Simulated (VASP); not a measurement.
# CaIr2 (Fd-3m) in VASP: relaxation of cell and atoms with r2SCAN

Aim: the relaxation of cell and atoms of CaIr2 with r2SCAN.

All numbers are computed with VASP 6.6.1; they aren't measurements. Logs are shortened: lines on timing, memory, paths and dates and some standing lists are left out, and cuts for length are marked.

**1. The cell of the first run**

It takes space group Fd-3m (No. 227, cubic). Conventional cell: a = 7.542 Å, b = 7.542 Å, c = 7.542 Å, α = 90.00°, β = 90.00°, γ = 90.00°. Within 4.1 Å of Ca (site symmetry -43m) lie 12 Ir at 3.13 Å and 4 Ca at 3.27 Å. Within 3.5 Å of Ir (site symmetry -3m) lie 6 Ir at 2.67 Å and 6 Ca at 3.13 Å.

**2. Relaxation of cell and atoms, r2SCAN**

POSCAR reads:

```
CaIr2
1.0
    0.0000000000      3.7711600000      3.7711600000
    3.7711600000      0.0000000000      3.7711600000
    3.7711600000      3.7711600000      0.0000000000
Ca Ir
2 4
Direct
    0.2500000000      0.2500000000      0.2500000000
    0.0000000000      0.0000000000      0.0000000000
    0.6250000000      0.6250000000      0.6250000000
    0.1250000000      0.6250000000      0.6250000000
    0.6250000000      0.1250000000      0.6250000000
    0.6250000000      0.6250000000      0.1250000000
```

INCAR.step1 reads:

```
SYSTEM = CaIr2
PREC     = Accurate       ! precision mode
ENCUT    = 600            ! plane-wave cutoff, eV
ISMEAR   = 1              ! smearing method
SIGMA    = 0.15           ! smearing width, eV
LREAL    = .False.        ! projectors in reciprocal space
LASPH    = .True.         ! aspherical terms in the spheres
NELM     = 80             ! most SCF steps
GGA      = PE             ! functional
ALGO     = Normal         ! electronic algorithm
EDIFF    = 1E-4           ! SCF threshold, eV
LWAVE    = .True.         ! write WAVECAR
LCHARG   = .False.        ! write CHGCAR
```

INCAR.step2 reads:

```
SYSTEM = CaIr2
PREC     = Accurate       ! precision mode
ENCUT    = 600            ! plane-wave cutoff, eV
EDIFF    = 1E-7           ! SCF threshold, eV
ISMEAR   = 1              ! smearing method
SIGMA    = 0.15           ! smearing width, eV
LREAL    = .False.        ! projectors in reciprocal space
LASPH    = .True.         ! aspherical terms in the spheres
NELM     = 80             ! most SCF steps
ALGO     = Normal         ! electronic algorithm
ISIF     = 3              ! what is computed and relaxed
LWAVE    = .False.        ! write WAVECAR
LCHARG   = .False.        ! write CHGCAR
METAGGA  = R2SCAN         ! meta-GGA
LMIXTAU  = .True.       
IBRION   = 2              ! ionic algorithm
NSW      = 80             ! ionic steps
EDIFFG   = -0.02          ! ionic threshold
ISTART   = 1
```

KPOINTS reads:

```
Automatic mesh
0
Gamma
  6 6 6
  0 0 0
```

Potentials or basis: VASP PAW PBE potentials, release 64 (Ca_sv, Ir).

On the command line:

```
$ cat potpaw_PBE.64/Ca_sv/POTCAR potpaw_PBE.64/Ir/POTCAR > POTCAR
$ cp INCAR.step1 INCAR
$ mpirun -np 1 vasp_std > vasp.out
$ cp INCAR.step2 INCAR
$ mpirun -np 1 vasp_std > vasp.out
```

OUTCAR:

```text
SYSTEM = CaIr2
   PREC = Accurate
   ENCUT = 600
   EDIFF = 1E-7
   ISMEAR = 1
   LREAL = .False.
   LASPH = .True.
   NELM = 80
   ISIF = 3
   METAGGA = R2SCAN
   IBRION = 2
   NSW = 80
   EDIFFG = -0.02
   ISTART = 1

 ion  position               nearest neighbor table
   1  0.250  0.250  0.250-   4 3.13   5 3.13   6 3.13   3 3.13   4 3.13   5 3.13   3 3.13   6 3.13
                             3 3.13   6 3.13   5 3.13   4 3.13
   2  0.000  0.000  0.000-   3 3.13   6 3.13   3 3.13   6 3.13   3 3.13   4 3.13   5 3.13   4 3.13
                             5 3.13   6 3.13   4 3.13   5 3.13
   3  0.625  0.625  0.625-   4 2.67   5 2.67   6 2.67   6 2.67   5 2.67   4 2.67   2 3.13   1 3.13
                             2 3.13   1 3.13   2 3.13   1 3.13
   4  0.125  0.625  0.625-   3 2.67   6 2.67   5 2.67   3 2.67   5 2.67   6 2.67   2 3.13   1 3.13
                             2 3.13   1 3.13   1 3.13   2 3.13
   5  0.625  0.125  0.625-   3 2.67   6 2.67   3 2.67   4 2.67   6 2.67   4 2.67   2 3.13   1 3.13
                             2 3.13   1 3.13   2 3.13   1 3.13
   6  0.625  0.625  0.125-   3 2.67   3 2.67   4 2.67   5 2.67   5 2.67   4 2.67   1 3.13   2 3.13
                             2 3.13   1 3.13   2 3.13   1 3.13

  LATTYP: Found a face centered cubic cell.
 ALAT       =     7.5423200000

  Lattice vectors:

 A1 = (   0.0000000000,   3.7711600000,   3.7711600000)
 A2 = (   3.7711600000,   0.0000000000,   3.7711600000)
 A3 = (   3.7711600000,   3.7711600000,   0.0000000000)

Analysis of symmetry for initial positions (statically):
=====================================================================
 Subroutine PRICEL returns:
 Original cell was already a primitive cell.

 Routine SETGRP: Setting up the symmetry group for a
 face centered cubic supercell.

 Subroutine GETGRP returns: Found 48 space group operations
 (whereof 24 operations were pure point group operations)
 out of a pool of 48 trial point group operations.

The static configuration has the point symmetry T_d .
 The point group associated with its full space group is O_h .

Analysis of symmetry for dynamics (positions and initial velocities):
=====================================================================
 Subroutine PRICEL returns:
 Original cell was already a primitive cell.

 Routine SETGRP: Setting up the symmetry group for a
 face centered cubic supercell.

 Subroutine GETGRP returns: Found 48 space group operations
 (whereof 24 operations were pure point group operations)
 out of a pool of 48 trial point group operations.

The dynamic configuration has the point symmetry T_d .
 The point group associated with its full space group is O_h .

 Subroutine INISYM returns: Found 48 space group operations
 (whereof 24 operations are pure point group operations),
 and found     1 'primitive' translations

----------------------------------------------------------------------------------------

                                     Primitive cell

  volume of cell :     107.2642

  direct lattice vectors                    reciprocal lattice vectors
     0.000000000  3.771160000  3.771160000    -0.132585199  0.132585199  0.132585199
     3.771160000  0.000000000  3.771160000     0.132585199 -0.132585199  0.132585199
     3.771160000  3.771160000  0.000000000     0.132585199  0.132585199 -0.132585199

  length of vectors
     5.333225618  5.333225618  5.333225618     0.229644301  0.229644301  0.229644301

  position of ions in fractional coordinates (direct lattice)
     0.250000000  0.250000000  0.250000000
     0.000000000  0.000000000  0.000000000
     0.625000000  0.625000000  0.625000000
     0.125000000  0.625000000  0.625000000
     0.625000000  0.125000000  0.625000000
     0.625000000  0.625000000  0.125000000

  ion indices of the primitive-cell ions
   primitive index   ion index
                 1           1
                 2           2
                 3           3
                 4           4
                 5           5
                 6           6

----------------------------------------------------------------------------------------

 KPOINTS: Automatic mesh

Automatic generation of k-mesh.
 Grid dimensions read from file:
 generate k-points for:    6    6    6

 Generating k-lattice:

  Cartesian coordinates                     Fractional coordinates (reciprocal lattice)
    -0.022097533  0.022097533  0.022097533     0.166666667  0.000000000  0.000000000
     0.022097533 -0.022097533  0.022097533     0.000000000  0.166666667  0.000000000
     0.022097533  0.022097533 -0.022097533     0.000000000  0.000000000  0.166666667

  Length of vectors
     0.038274050  0.038274050  0.038274050

  Shift w.r.t. Gamma in fractional coordinates (k-lattice)
     0.000000000  0.000000000  0.000000000

 Subroutine IBZKPT returns following result:
 ===========================================

 Found     16 irreducible k-points:

 Following reciprocal coordinates:
            Coordinates               Weight
  0.000000  0.000000  0.000000      1.000000
  0.166667  0.000000  0.000000      8.000000
  0.333333  0.000000  0.000000      8.000000
  0.500000  0.000000  0.000000      4.000000
  0.166667  0.166667  0.000000      6.000000
  0.333333  0.166667  0.000000     24.000000
[... 8 lines left out ...]
 -0.333333  0.333333  0.166667     24.000000
 -0.333333  0.500000  0.166667     12.000000
   k-points           NKPTS =     16   k-points in BZ     NKDIM =     16   number of bands    NBANDS=     33
   number of dos      NEDOS =    301   number of ions     NIONS =      6
   total plane-waves  NPLWV = 110592
   dimension x,y,z NGX =    48 NGY =   48 NGZ =   48
   dimension x,y,z NGXF=    96 NGYF=   96 NGZF=   96
   ions per type =               2   4
   NGX,Y,Z   is equivalent  to a cutoff of  14.96, 14.96, 14.96 a.u.
   NGXF,Y,Z  is equivalent  to a cutoff of  29.92, 29.92, 29.92 a.u.
 SYSTEM =  CaIr2
   PREC   = accura    normal or accurate (medium, high low for compatibility)
   ISTART =      1    job   : 0-new  1-cont  2-samecut
   ICHARG =      0    charge: 1-file 2-atom 10-const
   ISPIN  =      1    spin polarized calculation?
   LNONCOLLINEAR =      F non collinear calculations
   LSORBIT =      F    spin-orbit coupling
   LASPH  =      T    aspherical Exc in radial PAW
   ENCUT  =  600.0 eV  44.10 Ry    6.64 a.u.  10.65 10.65 10.65*2*pi/ulx,y,z
   NELM   =     80;   NELMIN=  2; NELMDL=  0     # of ELM steps
   EDIFF  = 0.1E-06   stopping-criterion for ELM
   LREAL  =      F    real-space projection
   EDIFFG = -.2E-01   stopping-criterion for IOM
   NSW    =     80    number of steps for IOM
   IBRION =      2    ionic relax: 0-MD 1-quasi-New 2-CG
   NFREE  =      1    steps in history (QN), initial steepest desc. (CG)
   ISIF   =      3    stress and relaxation
   ISYM   =      2    0-nonsym 1-usesym 2-fastsym
   POTIM  = 0.5000    time-step for ionic-motion
   TEBEG  =    0.0;   TEEND  =   0.0 temperature during run
   PSTRESS=    0.0 pullay stress
   NELECT =      56.0000    total number of electrons
   NUPDOWN=      -1.0000    fix difference up-down
   EMIN   =  10.00;   EMAX   =-10.00  energy-range for DOS
   EFERMI =   0.00;   METHOD = LEGACY
   ISMEAR =     1;   SIGMA  =   0.15  broadening in eV -4-tet -1-fermi 0-gaus
   EFERMI_NEDOS =   21; number of points for ismear=-14 and -15
   IALGO  =     38    algorithm
   IMIX   =      4    mixing-type and parameters
     AMIX     =   0.40;   BMIX     =  1.00
     AMIX_MAG =   1.60;   BMIX_MAG =  1.00
  volume/ion in A,a.u.               =      17.88       120.64
  Fermi-wavevector in a.u.,A,eV,Ry     =   1.318214  2.491063 23.642679  1.737688
  Thomas-Fermi vector in A             =   2.448200
   LORBIT       =      0    0 simple, 1 ext, 2 COOP (PROOUT), +10 PAW based schemes
   METAGGA = R2SCAN    functional components
   LHFCALC =     F    Hartree Fock is set to
   AEXX    =    0.0000 exact exchange contribution
   IVDW    =     0    specifies the selected vdW correction
   LEPSILON=     F    determine dielectric tensor
   LRPA    =     F    only Hartree local field effects (RPA)
 conjugate gradient relaxation of ions
 non-spin polarized calculation
 Methfessel and Paxton  Order N= 1 SIGMA  =   0.15
  energy-cutoff  :      600.00
  volume of cell :      107.26
 maximum number of plane-waves:      3603
 NGX is ok and might be reduce to    48
   NGX = 21   NGY = 21   NGZ = 21

 number of electron      56.0000003 magnetization

 Free energy of the ion-electron system (eV)
  ---------------------------------------------------
  ext. energy  EPLUGINS =         0.00000000
  ---------------------------------------------------
  free energy    TOTEN  =      -226.73268184 eV

  energy without entropy =     -226.73002350  energy(sigma->0) =     -226.73179572

 E-fermi :   6.3806     XC(G=0): -12.8310

 val. band max:        6.3778144381   @ k =   0.3333   0.1667   0.0000
 cond. band min:       6.4534997800   @ k =   0.5000   0.3333   0.1667
 fundamental gap:      0.0756853419
 Fermi energy:         6.3806184442

 k-point     1 :       0.0000    0.0000    0.0000
  band No.  band energies     occupation
      1     -35.2171      2.00000
      2     -35.1275      2.00000
      3     -15.5099      2.00000
      4     -15.5099      2.00000
      5     -15.5099      2.00000
      6     -15.2845      2.00000
[... 25 lines left out ...]
     32       7.7765     -0.00000
     33       8.9912     -0.00000

 k-point     2 :       0.1667    0.0000    0.0000
  band No.  band energies     occupation
      1     -35.2125      2.00000
      2     -35.1319      2.00000
      3     -15.5148      2.00000
      4     -15.5148      2.00000
      5     -15.5073      2.00000
      6     -15.2918      2.00000
[... 25 lines left out ...]
     32       8.0439     -0.00000
     33       8.9910     -0.00000
[... 466 lines left out ...]
     32       8.3762     -0.00000
     33      10.2759      0.00000

 k-point    16 :      -0.3333    0.5000    0.1667
  band No.  band energies     occupation
      1     -35.1718      2.00000
      2     -35.1718      2.00000
      3     -15.5635      2.00000
      4     -15.5635      2.00000
      5     -15.3996      2.00000
      6     -15.3996      2.00000
[... 25 lines left out ...]
     32       8.0814     -0.00000
     33      10.4455      0.00000

------------------------ aborting loop because EDIFF is reached ----------------------------------------

  FORCE on cell =-STRESS in cart. coord.  units (eV):
  Direction    XX          YY          ZZ          XY          YZ          ZX
  --------------------------------------------------------------------------------------
  -------------------------------------------------------------------------------------
  Total       -0.0630155     -0.0630155     -0.0630155      0.0000000     -0.0000000      0.0000000
  in kB       -0.9412462     -0.9412462     -0.9412462      0.0000000     -0.0000000      0.0000000
  external PRESSURE =      -0.9412462 kB  Pullay stress =       0.0000000 kB

 VOLUME and BASIS-vectors are now :
 -----------------------------------------------------------------------------
  energy-cutoff  :      600.00
  volume of cell :      107.26
      direct lattice vectors                 reciprocal lattice vectors
     0.000000000  3.771160000  3.771160000    -0.132585199  0.132585199  0.132585199
     3.771160000  0.000000000  3.771160000     0.132585199 -0.132585199  0.132585199
     3.771160000  3.771160000  0.000000000     0.132585199  0.132585199 -0.132585199

 POSITION                                       TOTAL-FORCE (eV/Angst)
 -----------------------------------------------------------------------------------
      1.88558      1.88558      1.88558         0.000000      0.000000      0.000000
      0.00000      0.00000      0.00000        -0.000000     -0.000000     -0.000000
      4.71395      4.71395      4.71395         0.000000      0.000000     -0.000000
      4.71395      2.82837      2.82837         0.000000      0.000000     -0.000000
      2.82837      4.71395      2.82837         0.000000      0.000000     -0.000000
      2.82837      2.82837      4.71395         0.000000      0.000000     -0.000000
 -----------------------------------------------------------------------------------
    total drift:                                0.000000      0.000000     -0.000000

  FREE ENERGIE OF THE ION-ELECTRON SYSTEM (eV)
  ---------------------------------------------------
  free  energy   TOTEN  =      -226.7326818369 eV

  energy  without entropy=     -226.7300234994  energy(sigma->0) =     -226.73179572

 reached required accuracy - stopping structural energy minimisation
```

Wall time 4.3 min (1 thread of Intel Xeon 6975P-C (Granite Rapids), shared host); peak memory 0.39 GiB.

Results:

```yaml
Free_energy: -226.7327 eV
Pressure_after_relaxing: -0.1 GPa
Band_gap_on_the_k_mesh: zero (bands 28 and 29 overlap by 1.26 eV)
```

Final structure:
```
CELL_PARAMETERS angstrom
0.00000 3.77116 3.77116
3.77116 0.00000 3.77116
3.77116 3.77116 0.00000
ATOMIC_POSITIONS crystal
Ca 0.25000 0.25000 0.25000
Ca 0.00000 0.00000 0.00000
Ir 0.62500 0.62500 0.62500
Ir 0.12500 0.62500 0.62500
Ir 0.62500 0.12500 0.62500
Ir 0.62500 0.62500 0.12500
```

Caveat: the relaxation stopped at its first step, so nothing moved; the PAW data sets were made with another functional, which shifts forces and pressure a little; spin-orbit coupling is left out, which moves the levels of the heavy elements.

The gap in the log of VASP goes by the Fermi energy; the results here count the filled bands.